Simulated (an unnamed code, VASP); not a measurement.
# LuPd3: VASP beside the unnamed code

One calculation is typed for both programs; each brings its own data sets. How far apart do they land? The cell is taken from a series of runs on this material, whose earlier steps may have relaxed, scaled, displaced or heated it; both programs get it as it stands.

Method: plane waves, with VASP 6.6.1 beside it; RPBE, in the unnamed code.

## 1. The structure

It takes space group Pm-3m (No. 221, cubic). Conventional cell: a = 4.132 Å, b = 4.132 Å, c = 4.132 Å, α = 90.00°, β = 90.00°, γ = 90.00°. Nearest to Lu lie 12 Pd at 2.92 Å. Nearest to Pd lie 8 Pd at 2.92 Å and 4 Lu at 2.92 Å. Farther neighbours are not listed.

## 2. The unnamed code: relaxation of cell and atoms, RPBE

The unnamed code runs on its default PAW (the set named soft_2) files.

The relaxed volume is the usual yardstick between codes: in a stiff, nearly cubic crystal its relative difference is about their pressure difference at one cell divided by the bulk modulus.

input.yaml reads:

```yaml
crystal:
  lattice:
    - [4.1316185917, 0.0, 0.0]
    - [0.0, 4.1316185917, 0.0]
    - [0.0, 0.0, 4.1316185917]
  atoms:
    - { symbol: Lu, position: [0.0, 0.0, 0.0] }
    - { symbol: Pd, position: [0.0, 0.5, 0.5] }
    - { symbol: Pd, position: [0.5, 0.0, 0.5] }
    - { symbol: Pd, position: [0.5, 0.5, 0.0] }
kpoints:
  mp_grid: { grid: [12, 12, 12] }
hamiltonian:
  xc: rpbe
scf:
  occupations: { method: methfessel_paxton, width: 0.2 }
output:
  forces: true
  stress: true
  eigenvalues: true
  write_density: true
  write_potential: true
  elf: true
  volumetric_format: npy
relax:
  adjacent_minimum: "off"
  f_tol: 0.001
  max_steps: 60
  cell: { stress_tol: 0.01 }
```

The run is started by

```bash
dft run input.yaml --threads 8 --pin off --max-ram 14336MiB --backend cpu --events-out ev --progress --plain --runs-dir out
```

Numbers of over 12 decimals in the logs are rounded to 6 here.

What it wrote:

```text
Engine: dft, x86_64-unknown-linux-gnu
Pseudopotentials: kind: paw
Pseudopotential: Lu, paw, valence charge 25, recommended cutoff 420 eV (normal), Lu.paw
Pseudopotential: Pd, paw, valence charge 18, recommended cutoff 420 eV (normal), Pd.paw
Functional definition: RPBE
  parameter kappa = 0.804
  parameter beta = 0.066725
  exchange = rpbe_x(kappa = kappa, mu = beta*pi^2/3)
  correlation = pbe_c(beta = beta)
Crystal: 4 atoms, lattice volume = 70.528 Å³
Basis set: ecut = 420 eV, 1357 PW (Γ), exchange–correlation on 60×60×60 points (8 copies of the dense FFT grid, shifted against one another)
Bands: 48, of which v1, the nominal top of the filled ones, is band 40 counted from 1 (39 counted from 0)
Symmetry: 48 space group operations
Space group: Pm-3m (ITA 221), of the structure as read, at distance tolerance 4.1e-5 Å
k-points: 84 of 1728
Non-local potential: Lu, projectors of the file, l = 0: 3, l = 1: 2, l = 2: 2, l = 3: 3
Non-local potential: Pd, projectors of the file, l = 0: 2, l = 1: 2, l = 2: 2, l = 3: 1
PAW form: soft (Blöchl's): semilocal exchange-correlation on the pseudo side does not see the compensation charge
PAW frozen core: Lu, regenerated for the run's functional, and the local potential with it (the file was generated under x = pbe(κ = 0.804, μ = 0.219515), c = pbe(β = 0.066725))
PAW frozen core: Pd, regenerated for the run's functional, and the local potential with it (the file was generated under x = pbe(κ = 0.804, μ = 0.219515), c = pbe(β = 0.066725))
PAW one-centre angular grid: Lu, 590 points (default); XC on 64 Gauss nodes
PAW one-centre angular grid: Pd, 590 points (default); XC on 64 Gauss nodes
Initial density: superposition of atomic densities (neutral atoms: chi_scale 0, normalization atom), corrected by the library's trained network
Initial wavefunctions: pseudopotential atomic-orbital guess
Functional: x = rpbe, c = pbe(β = 0.066725)
SCF iter   1: F=—  HF=-35689.917687 eV  |F-HF|=—  |Δ(HF+E_count)|=         —  Δρ=1.02e-2  dr2=8.65e-2  ethr=1.77e-3  ⟨swp⟩=6.1  Hψ=16585  notcnv=0
preconditioner: auto → Kerker (q_TF=auto, 2.780 Å⁻¹)  [metal: Δε(μ)=0.055 eV  Ē_g=10.331 eV  σ=0.200 eV  W_gap=0.23  n_scr=26 (ndim 8)  ℏωp=32.2 eV  f_vac=0.000  D(μ)=2.08/eV (n_scr^D=18)]
SCF iter   2: F=—  HF=-35689.900322 eV  |F-HF|=—  |Δ(HF+E_count)|=   1.74e-2  S|Δr|=    0.00e0  Δρ=4.44e-3  dr2=1.89e-2  ethr=1.09e-4  ⟨swp⟩=2.0  Hψ=7857  notcnv=0
SCF iter   3: F=—  HF=-35689.898431 eV  |F-HF|=—  |Δ(HF+E_count)|=   1.89e-3  S|Δr|=    0.00e0  Δρ=1.17e-3  dr2=5.71e-4  ethr=2.39e-5  ⟨swp⟩=2.0  Hψ=5697  notcnv=0
SCF iter   4: F=—  HF=-35689.897898 eV  |F-HF|=—  |Δ(HF+E_count)|=   5.32e-4  S|Δr|=    0.00e0  Δρ=7.69e-4  dr2=4.44e-4  ethr=7.23e-7  ⟨swp⟩=3.0  Hψ=8117  notcnv=0
SCF iter   5: F=—  HF=-35689.897798 eV  |F-HF|=—  |Δ(HF+E_count)|=   1.00e-4  S|Δr|=    0.00e0  Δρ=3.58e-4  dr2=1.71e-4  ethr=5.63e-7  ⟨swp⟩=2.9  Hψ=8629  notcnv=0
SCF iter   6: F=—  HF=-35689.897775 eV  |F-HF|=—  |Δ(HF+E_count)|=   2.35e-5  S|Δr|=    0.00e0  Δρ=1.65e-4  dr2=1.67e-5  ethr=2.16e-7  ⟨swp⟩=2.2  Hψ=5888  notcnv=0
SCF iter   7: F=—  HF=-35689.897823 eV  |F-HF|=—  |Δ(HF+E_count)|=   4.82e-5  S|Δr|=    0.00e0  Δρ=2.10e-5  dr2=4.52e-7  ethr=2.11e-8  ⟨swp⟩=2.1  Hψ=7174  notcnv=0
SCF iter   8: F=-35689.897823 eV  HF=-35689.897823 eV  |F-HF|=1.98e-8  |Δ(HF+E_count)|=   1.90e-7  S|Δr|=    0.00e0  Δρ=7.99e-6  dr2=3.06e-8  ethr=1.27e-10  ⟨swp⟩=17.0  Hψ=46156  notcnv=0
SCF 1 converged in 8 iterations: F = -35689.897823 eV  dr2 = 3.06e-8
  greatest PAW one-centre occupation: 1.000 electrons in one spin orbital (limit 2), on the Pd atom at site 3 (counted from 0), in its partial waves of l = 0
relax step   1: F+E_penalty+E_count = -35689.89782273 eV  Δ(F+E_penalty+E_count) = +0.000e0 eV  max|allowed force component| = 3.008e-28 eV/Å  Δτ_max = 0.0000 Å  P = -0.023 GPa  Ω = 70.528 Å³  (8 SCF iters, dr2 threshold 1.00e-7 eV, accepted)
[...]
relax step   3: F+E_penalty+E_count = -35689.89782963 eV  Δ(F+E_penalty+E_count) = -6.902e-6 eV  max|allowed force component| = 6.574e-30 eV/Å  Δτ_max = 0.0000 Å  P = +0.000 GPa  Ω = 70.514 Å³  energy of the carried Pulay correction = +5.894e-6 eV  (10 SCF iters, accepted)
[...]
relax step   4: F+E_penalty+E_count = -35689.89782963 eV  Δ(F+E_penalty+E_count) = -7.276e-12 eV  max|allowed force component| = 1.459e-29 eV/Å  Δτ_max = 0.0000 Å  P = -0.000 GPa  Ω = 70.514 Å³  stress off target by 9.30e-5 GPa  SCF on the basis re-selected at this cell (its energy is not comparable with the rows above)  (6 SCF iters)
basis re-selected at this cell: Δ(F+E_penalty+E_count) = -7.276e-12 eV, ΔP = -0.000 GPa vs the last step (what re-selecting the basis moved, of the pressure what is left beyond the Pulay correction that the steps carried, after the strain that the cell walked since its last selection, with what the two solves' SCF thresholds leave and, on support functions, any second-order correction that the steps lacked; it is no  [...]
SCF converged after 6 iterations
Stability not checked: this state was not tested for a lower state beside it, because cold or Methfessel-Paxton smearing, or corrected tetrahedra, fill the levels in a way that the test cannot read (fill_not_monotonic; see scf.lower_state_search)
Free energy (F): -35689.897830 eV
Harris-Foulkes:  -35689.897830 eV  (|F-HF|=0.00e0)
Internal energy: -35689.898528 eV  (E = F + TS)
E sigma→0 (E₀):  -35689.898004 eV
Entropy (-TS):   0.000698 eV (0.174 meV/atom)
Fermi energy:    17.883336 eV
--- Per-component energies (eV) ---
  E_band       = -382.912952
  E_kinetic    = 1963.961458
  E_local      = -11716.145152  (includes V_loc(G=0)·N_el)
  E_nonlocal   = 1223.584258
  E_hartree    = 4838.584368
  E_xc         = -726.841935
  E_vxc        = -894.897359  (∫ρ·V_xc dr)
  E_paw        = -18661.482634  (= ΣΔE_a)
  E_vpaw       = -636.585473  (= ΣTr[D̂ρ^β])
  E_aug_tail   = 0.000626  (compensation charges beyond the density's cutoff)
  E_ewald      = -12611.071335
  E_core_change = -0.488182  (= ΣΔE_core)
  E_smearing   = 0.000698  (= −TS)
  E_closure    = -0.000000  (closes the sum)
  Σ components = -35689.897830   (vs F -35689.897830, Δ=0.00e0)
--- Forces (eV/Å), atoms counted from 1 ---
  atom   1  Lu     0.00000000     0.00000000     0.00000000
  atom   2  Pd     0.00000000    -0.00000000     0.00000000
  atom   3  Pd     0.00000000    -0.00000000     0.00000000
  atom   4  Pd     0.00000000    -0.00000000     0.00000000
  max |Σ_I F_I| component: 2.58e-29 eV/Å
--- Stress (GPa, compression-positive) ---
       -0.000093      -0.000000       0.000000
       -0.000000      -0.000093       0.000000
        0.000000       0.000000      -0.000093
  P = ⅓ Tr σ = -0.0001 GPa (-0.001 kbar)
--- Band table (eV; the first three rows and the last of 84) ---
  k-point 0: bands = [... 36 lower, 17.9156, 17.9156, 17.9156, 21.3459, 21.3459, 21.3459, 21.7373, 21.7373, ... 4 higher]
  k-point 1: bands = [... 36 lower, 17.7831, 17.7831, 17.9157, 20.6517, 21.3430, 21.3430, 21.6949, 22.1570, ... 4 higher]
  k-point 2: bands = [... 36 lower, 17.4427, 17.4427, 17.9160, 19.6342, 21.2630, 21.2630, 21.5752, 22.4447, ... 4 higher]
  k-point 83: bands = [... 36 lower, 17.6184, 17.6184, 18.9717, 19.3735, 19.3735, 19.3735, 20.7199, 20.7199, ... 4 higher]
--- Relaxed structure (3 steps of the walk, 2 accepted, 1 SCFs on fresh bases) ---
  F+E_penalty+E_count = -35689.89782963 eV   max|allowed force component| = 1.459e-29 eV/Å   (the final SCF, on the basis selected at the relaxed cell)
  cell:  # Å, volume = 70.5141 Å³
    - [4.131350, 0, 0.0]
    - [0, 4.131350, 0.0]
    - [0.0, 0.0, 4.131350]
  atoms:
    - { symbol: Lu, position: [0, 0, 0] }
    - { symbol: Pd, position: [0, 0.5, 0.5] }
    - { symbol: Pd, position: [0.5, 0, 0.5] }
    - { symbol: Pd, position: [0.5, 0.5, 0] }
```

Elapsed: 9.7 s, on 8 threads of Intel Xeon Platinum 8488C (Sapphire Rapids), shared host; peak memory 0.71 GiB.

(Part 1 of 2 ends here.)

[Lines on the potential files, build, host, timing and source positions are cut from VASP's logs without a mark.]

[Logs are printed without paths, hosts, clocks, repeated set-up lines and the standing remarks that a program may print on its own settings, such as how far it seeks lower states.]

[Hosts, paths, dates, database ids (printed as entryN), source tags and the programs' standing remarks are cut or masked in the printed files.]

[VASP runs that did not converge can be left out without a line of their own.]
